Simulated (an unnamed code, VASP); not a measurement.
## Si4SnGe59 (Si0.068Ge0.916Sn0.016, diamond-type random alloy) in two plane-wave programs

Wanted: the spread between two codes on one cell, functional and k mesh. The cell is invented: As first built, before any earlier steps moved the atoms or strained the cell (in the runner's words): 2x2x2 conventional cells of the Ge type (64 atoms: 4 Si, 59 Ge, 1 Sn); Ge/Si/Sn share their sites, the best of 600 random draws by like-pair counts in two shells; start lattice by linear mixing of the end members' cells; atoms moved at random by 0.02 A. It may not be a known or stable phase. The structure shown is the end of the unnamed-code relaxation below.

Calculated with the unnamed code; plane waves, with VASP 6.6.1 beside it; PBE.

### Step 1. The starting structure

The cell holds 64 atoms: 4 Si, 59 Ge and 1 Sn. Cell: a = 11.504 Å, b = 11.503 Å, c = 11.503 Å, α = 90.0°, β = 90.0°, γ = 90.0°. It derives from Ge (Ge type, space group 227), repeated 2×2×2. As first built, before any earlier steps moved the atoms or strained the cell (in the runner's words): 2x2x2 conventional cells of the Ge type (64 atoms: 4 Si, 59 Ge, 1 Sn); Ge/Si/Sn share their sites, the best of 600 random draws by like-pair counts in two shells; start lattice by linear mixing of the end members' cells; atoms moved at random by 0.02 A.

### Step 2. The unnamed code: relaxation, PBE

The unnamed code runs on its default PAW (the set named soft_2) files.

This run makes the geometry at which the two programs are then compared.

Input file input.yaml:

```yaml
crystal:
  lattice:
    - [11.31015, 0.0, 0.0]
    - [0.0, 11.31015, 0.0]
    - [0.0, 0.0, 11.31015]
  atoms:
    - { symbol: Si, position: [0.37499, 0.12437, 0.62508] }
    - { symbol: Si, position: [0.24834, 0.74745, 0.24893] }
    - { symbol: Si, position: [0.12219, 0.87671, 0.6227] }
    - { symbol: Si, position: [0.62296, 0.37882, 0.6236] }
    - { symbol: Ge, position: [0.99632, 0.99776, 0.24544] }
    - { symbol: Ge, position: [0.124, 0.37625, 0.12321] }
    - { symbol: Ge, position: [0.00027, 0.25066, 0.00127] }
    - { symbol: Ge, position: [0.12532, 0.12692, 0.37224] }
    - { symbol: Ge, position: [0.24992, 0.00065, 0.99582] }
    - { symbol: Ge, position: [0.37654, 0.37657, 0.37453] }
    - { symbol: Ge, position: [0.25173, 0.25377, 0.25255] }
    - { symbol: Ge, position: [0.37507, 0.12465, 0.1255] }
    - { symbol: Ge, position: [0.99721, 0.99907, 0.74961] }
    - { symbol: Ge, position: [0.12356, 0.37583, 0.62246] }
    - { symbol: Ge, position: [0.0007, 0.24766, 0.50175] }
    - { symbol: Ge, position: [0.12426, 0.12373, 0.87487] }
    - { symbol: Ge, position: [0.25179, 0.99896, 0.50094] }
    - { symbol: Ge, position: [0.37525, 0.37233, 0.87545] }
    - { symbol: Ge, position: [0.2492, 0.25075, 0.75176] }
    - { symbol: Ge, position: [0.99842, 0.49957, 0.24985] }
    - { symbol: Ge, position: [0.12407, 0.87607, 0.12252] }
    - { symbol: Ge, position: [0.00056, 0.74895, 5.0e-05] }
    - { symbol: Ge, position: [0.12381, 0.62277, 0.37468] }
    - { symbol: Ge, position: [0.2503, 0.50133, 0.00144] }
    - { symbol: Ge, position: [0.37413, 0.87572, 0.37903] }
    - { symbol: Ge, position: [0.37417, 0.62807, 0.12121] }
    - { symbol: Ge, position: [0.00176, 0.49972, 0.75056] }
    - { symbol: Ge, position: [0.99707, 0.75091, 0.49954] }
    - { symbol: Ge, position: [0.12487, 0.62371, 0.87182] }
    - { symbol: Ge, position: [0.24757, 0.49977, 0.49965] }
    - { symbol: Ge, position: [0.37568, 0.87358, 0.87354] }
    - { symbol: Ge, position: [0.25238, 0.75145, 0.75204] }
    - { symbol: Ge, position: [0.3764, 0.6245, 0.62627] }
    - { symbol: Ge, position: [0.49767, 0.00206, 0.25164] }
    - { symbol: Ge, position: [0.624, 0.37814, 0.1277] }
    - { symbol: Ge, position: [0.50041, 0.25024, 0.00214] }
    - { symbol: Ge, position: [0.62268, 0.12605, 0.37548] }
    - { symbol: Ge, position: [0.74768, 0.99716, 0.99955] }
    - { symbol: Ge, position: [0.8765, 0.37674, 0.37679] }
    - { symbol: Ge, position: [0.74922, 0.2511, 0.24864] }
    - { symbol: Ge, position: [0.8718, 0.125, 0.12904] }
    - { symbol: Ge, position: [0.50673, 0.99928, 0.74876] }
    - { symbol: Ge, position: [0.49962, 0.24972, 0.4983] }
    - { symbol: Ge, position: [0.62662, 0.12338, 0.87537] }
    - { symbol: Ge, position: [0.7488, 0.99925, 0.50121] }
    - { symbol: Ge, position: [0.87642, 0.37444, 0.8717] }
    - { symbol: Ge, position: [0.74899, 0.24957, 0.75066] }
    - { symbol: Ge, position: [0.87572, 0.12628, 0.62495] }
    - { symbol: Ge, position: [0.49946, 0.50044, 0.24788] }
    - { symbol: Ge, position: [0.62556, 0.87441, 0.12664] }
    - { symbol: Ge, position: [0.50341, 0.74948, 0.00266] }
    - { symbol: Ge, position: [0.62405, 0.6261, 0.3733] }
    - { symbol: Ge, position: [0.74972, 0.50102, 0.00372] }
    - { symbol: Ge, position: [0.87634, 0.8738, 0.37712] }
    - { symbol: Ge, position: [0.75059, 0.75077, 0.24949] }
    - { symbol: Ge, position: [0.88001, 0.62729, 0.124] }
    - { symbol: Ge, position: [0.50012, 0.50098, 0.75173] }
    - { symbol: Ge, position: [0.62418, 0.87403, 0.62425] }
    - { symbol: Ge, position: [0.4993, 0.74828, 0.49985] }
    - { symbol: Ge, position: [0.62541, 0.62507, 0.87358] }
    - { symbol: Ge, position: [0.87535, 0.8777, 0.87315] }
    - { symbol: Ge, position: [0.74733, 0.74683, 0.74841] }
    - { symbol: Ge, position: [0.875, 0.62486, 0.62602] }
    - { symbol: Sn, position: [0.75321, 0.5014, 0.49977] }
kpoints:
  mp_grid: { grid: [2, 2, 2], shift: [0.5, 0.5, 0.5] }
hamiltonian:
  xc: pbe
scf:
  occupations: { method: fermi_dirac, width: 0.01 }
output:
  forces: true
  stress: true
relax:
  f_tol: 0.02
  max_steps: 45
  cell: { stress_tol: 0.1 }
```

The run is started by

```sh
$ dft run input.yaml --threads 32 --pin off --max-ram 143360MiB --backend cuda --events-out ev --progress --plain --runs-dir out
```

Numbers of over 12 decimals in the logs are rounded to 6 here.

What it wrote:

```text
The last accepted step is kept in <dir> (removed where the run ends without a failure and the disk answers)
Engine: dft, aarch64-unknown-linux-gnu
Pseudopotentials: kind: paw
Pseudopotential: Si, paw, valence charge 4, recommended cutoff 420 eV (normal), Si.paw
Pseudopotential: Ge, paw, valence charge 14, recommended cutoff 420 eV (normal), Ge.paw
Pseudopotential: Sn, paw, valence charge 14, recommended cutoff 420 eV (normal), Sn.paw
Functional definition: PBE
  parameter kappa = 0.804
  parameter beta = 0.066725
  exchange = pbe_x(kappa = kappa, mu = beta*pi^2/3)
  correlation = pbe_c(beta = beta)
device memory: the entry about to start is reckoned to put 20.0 GiB on a device that reports 182.5 GiB free
GPU FFT provider: cuFFT
GPU libraries: cuBLAS 13.8.1, cuFFT 12.4.0, cuSOLVER 12.3.2
GPU matrix products: emulated (plane waves: as basis.precision tells), large ones in fixed point in workspaces of 1.00 GiB
Crystal: 64 atoms, lattice volume = 1446.789 Å³
Basis set: ecut = 420 eV, 28353 PW (Γ), exchange–correlation on 160×160×160 points (8 copies of the dense FFT grid, shifted against one another)
Bands: 514, of which v1, the nominal top of the filled ones, is band 428 counted from 1 (427 counted from 0)
Symmetry: 1 space group operations
Space group: P1 (ITA 1), of the structure as read, at distance tolerance 1.1e-4 Å
k-points: 4 of 8 (time reversal used)
Non-local potential: Si, projectors of the file, l = 0: 2, l = 1: 2, l = 2: 2
Non-local potential: Ge, projectors of the file, l = 0: 2, l = 1: 2, l = 2: 3, l = 3: 1
Non-local potential: Sn, projectors of the file, l = 0: 2, l = 1: 2, l = 2: 2, l = 3: 2
PAW form: soft (Blöchl's): semilocal exchange-correlation on the pseudo side does not see the compensation charge
PAW one-centre angular grid: Si, 110 points (default); XC on 64 Gauss nodes
PAW one-centre angular grid: Ge, 590 points (default); XC on 64 Gauss nodes
PAW one-centre angular grid: Sn, 590 points (default); XC on 64 Gauss nodes
Initial density: superposition of atomic densities (neutral atoms: chi_scale 0, normalization atom), corrected by the library's trained network
Initial wavefunctions: pseudopotential atomic-orbital guess
GPU buffer pool allocated for 512000 grid points (all kernels)
GPU transforms: local potential and band sums: pruned to the plane-wave sphere, on 75×75×75
Functional: x = pbe(κ = 0.804, μ = 0.219515), c = pbe(β = 0.066725)
SCF iter   1: F=—  HF=-261968.780232 eV  |F-HF|=—  |Δ(HF+E_count)|=         —  Δρ=1.16e-3  dr2=2.78e-2  ethr=1.77e-3  ⟨swp⟩=6.0  Hψ=7489  notcnv=0  defer=38
preconditioner: auto → Resta (q_TF=auto, 2.500 Å⁻¹)  ε∞=2.7  [insulator: Δε(μ)=0.652 eV  Ē_g=22.007 eV  σ=0.010 eV  W_gap=1.00  n_scr=388 (ndim 8)  ℏωp=28.6 eV  f_vac=0.063  D(μ)=0.00/eV (n_scr^D=0)  ε∞_Penn≈2.7]
SCF iter   2: F=—  HF=-261968.755770 eV  |F-HF|=—  |Δ(HF+E_count)|=   2.45e-2  Δρ=8.10e-4  dr2=9.55e-3  ethr=3.24e-6  ⟨swp⟩=2.0  Hψ=4096  notcnv=0  defer=328
SCF iter   3: F=—  HF=-261968.756494 eV  |F-HF|=—  |Δ(HF+E_count)|=   7.24e-4  Δρ=3.87e-4  dr2=2.80e-3  ethr=1.12e-6  ⟨swp⟩=2.0  Hψ=3456  notcnv=0  defer=328
SCF iter   4: F=—  HF=-261968.759912 eV  |F-HF|=—  |Δ(HF+E_count)|=   3.42e-3  Δρ=1.39e-4  dr2=3.98e-4  ethr=3.27e-7  ⟨swp⟩=2.0  Hψ=2276  notcnv=0  defer=328
SCF iter   5: F=—  HF=-261968.756994 eV  |F-HF|=—  |Δ(HF+E_count)|=   2.92e-3  Δρ=6.62e-5  dr2=2.15e-4  ethr=4.64e-8  ⟨swp⟩=2.0  Hψ=3436  notcnv=0  defer=328
SCF iter   6: F=—  HF=-261968.757009 eV  |F-HF|=—  |Δ(HF+E_count)|=   1.45e-5  Δρ=3.19e-5  dr2=1.04e-5  ethr=2.51e-8  ⟨swp⟩=2.0  Hψ=2064  notcnv=0  defer=328
SCF iter   7: F=—  HF=-261968.759819 eV  |F-HF|=—  |Δ(HF+E_count)|=   2.81e-3  Δρ=9.25e-6  dr2=1.66e-6  ethr=1.22e-9  ⟨swp⟩=2.0  Hψ=3440  notcnv=0  defer=328
SCF iter   8: F=—  HF=-261968.759819 eV  |F-HF|=—  |Δ(HF+E_count)|=   4.76e-7  Δρ=4.44e-6  dr2=1.99e-7  ethr=1.94e-10  ⟨swp⟩=2.0  Hψ=3440  notcnv=0  defer=328
SCF iter   9: F=-261968.759819 eV  HF=-261968.759819 eV  |F-HF|=5.70e-8  |Δ(HF+E_count)|=   1.39e-7  Δρ=1.88e-6  dr2=3.48e-8  ethr=1.17e-11  ⟨swp⟩=4.0  Hψ=5503  notcnv=0
SCF 1 converged in 9 iterations: F = -261968.759819 eV  dr2 = 3.48e-8
  greatest PAW one-centre occupation: 0.998 electrons in one spin orbital (limit 2), on the Ge atom at site 38 (counted from 0), in its partial waves of l = 2
relax step   1: F+E_penalty+E_count = -261968.75981874 eV  Δ(F+E_penalty+E_count) = +0.000e0 eV  max|allowed force component| = 1.528e0 eV/Å  Δτ_max = 0.0000 Å  P = +3.736 GPa  Ω = 1446.789 Å³  (9 SCF iters, dr2 threshold 1.00e-7 eV, accepted)
[...]
relax step   2: F+E_penalty+E_count = -261970.59128525 eV  Δ(F+E_penalty+E_count) = -1.831e0 eV  max|allowed force component| = 2.222e-1 eV/Å  Δτ_max = 0.1940 Å  P = +0.375 GPa  Ω = 1512.793 Å³  energy of the carried Pulay correction = -1.048e-2 eV  (7 SCF iters, dr2 threshold 6.40e-6 eV, accepted)
[...]
relax step   3: F+E_penalty+E_count = -261970.64512274 eV  Δ(F+E_penalty+E_count) = -5.384e-2 eV  max|allowed force component| = 1.114e-1 eV/Å  Δτ_max = 0.0602 Å  P = -0.017 GPa  Ω = 1522.820 Å³  energy of the carried Pulay correction = -1.203e-2 eV  (6 SCF iters, dr2 threshold 3.09e-6 eV, accepted)
[...]
relax step   4: F+E_penalty+E_count = -261970.65684584 eV  Δ(F+E_penalty+E_count) = -1.172e-2 eV  max|allowed force component| = 9.803e-3 eV/Å  Δτ_max = 0.0222 Å  P = +0.006 GPa  Ω = 1522.069 Å³  energy of the carried Pulay correction = -1.192e-2 eV  (6 SCF iters, dr2 threshold 7.76e-7 eV, accepted)
[...]
relax step   5: F+E_penalty+E_count = -261970.66877087 eV  Δ(F+E_penalty+E_count) = -1.193e-2 eV  max|allowed force component| = 9.795e-3 eV/Å  Δτ_max = 0.0000 Å  P = +0.011 GPa  Ω = 1522.069 Å³  stress off target by 1.48e-2 GPa  SCF on the basis re-selected at this cell (its energy is not comparable with the rows above)  (9 SCF iters)
basis re-selected at this cell: Δ(F+E_penalty+E_count) = -1.193e-2 eV, ΔP = +0.006 GPa vs the last step (what re-selecting the basis moved, of the pressure what is left beyond the Pulay correction that the steps carried, after the strain that the cell walked since its last selection, with what the two solves' SCF thresholds leave and, on support functions, any second-order correction that the steps lacked; it is no m [...]
SCF converged after 9 iterations
Free energy (F): -261970.668771 eV
Harris-Foulkes:  -261970.668771 eV  (|F-HF|=3.78e-10)
Internal energy: -261970.668771 eV  (E = F + TS)
E sigma→0 (E₀):  -261970.668771 eV
Fermi energy:    7.771207 eV
--- Per-component energies (eV) ---
  E_band       = -9425.885972
  E_kinetic    = 6889.193995
  E_local      = -152012.987626  (includes V_loc(G=0)·N_el)
  E_nonlocal   = 24749.946153
  E_hartree    = 66918.466514
  E_xc         = -5043.985278
  E_vxc        = -4070.948351  (∫ρ·V_xc dr)
  E_paw        = -125354.032472  (= ΣΔE_a)
  E_vpaw       = -18818.036111  (= ΣTr[D̂ρ^β])
  E_aug_tail   = 0.020272  (compensation charges beyond the density's cutoff)
  E_ewald      = -78117.290328
  E_smearing   = -0.000000  (= −TS)
  E_closure    = -0.000000  (closes the sum)
  Σ components = -261970.668771   (vs F -261970.668771, Δ=0.00e0)
--- Forces (eV/Å), atoms counted from 1 ---
  [... one line an atom ...]
  max |Σ_I F_I| component: 1.15e-6 eV/Å
--- Stress (GPa, compression-positive) ---
        0.009236      -0.002647       0.002656
       -0.002647       0.012598       0.000332
        0.002656       0.000332       0.012566
  P = ⅓ Tr σ = 0.0115 GPa (0.115 kbar)
--- Band table (eV) ---
--- Relaxed structure (4 steps of the walk, 4 accepted, 1 SCFs on fresh bases) ---
  F+E_penalty+E_count = -261970.66877087 eV   max|allowed force component| = 9.795e-3 eV/Å   (the final SCF, on the basis selected at the relaxed cell)
  cell:  # Å, volume = 1522.0694 Å³
    - [11.503512, 0.00127558, -0.00114813]
    - [0.00127558, 11.502520, -0.000907101]
    - [-0.00114813, -0.000907101, 11.502998]
  atoms:
    [... one line an atom ...]
```

Wall time 8.7 s (1 × NVIDIA GB200 with 32 threads of Arm Neoverse V2, shared host); peak memory 1.6 GiB.

(Continued in part 2 of 2.)

[Lines on the potential files, build, host, timing and source positions are cut from VASP's logs without a mark.]

[Logs are printed without paths, hosts, clocks, repeated set-up lines and the standing remarks that a program may print on its own settings, such as how far it seeks lower states.]

[Hosts, paths, dates, database ids (printed as entryN), source tags and the programs' standing remarks are cut or masked in the printed files.]

[VASP runs that did not converge can be left out without a line of their own.]
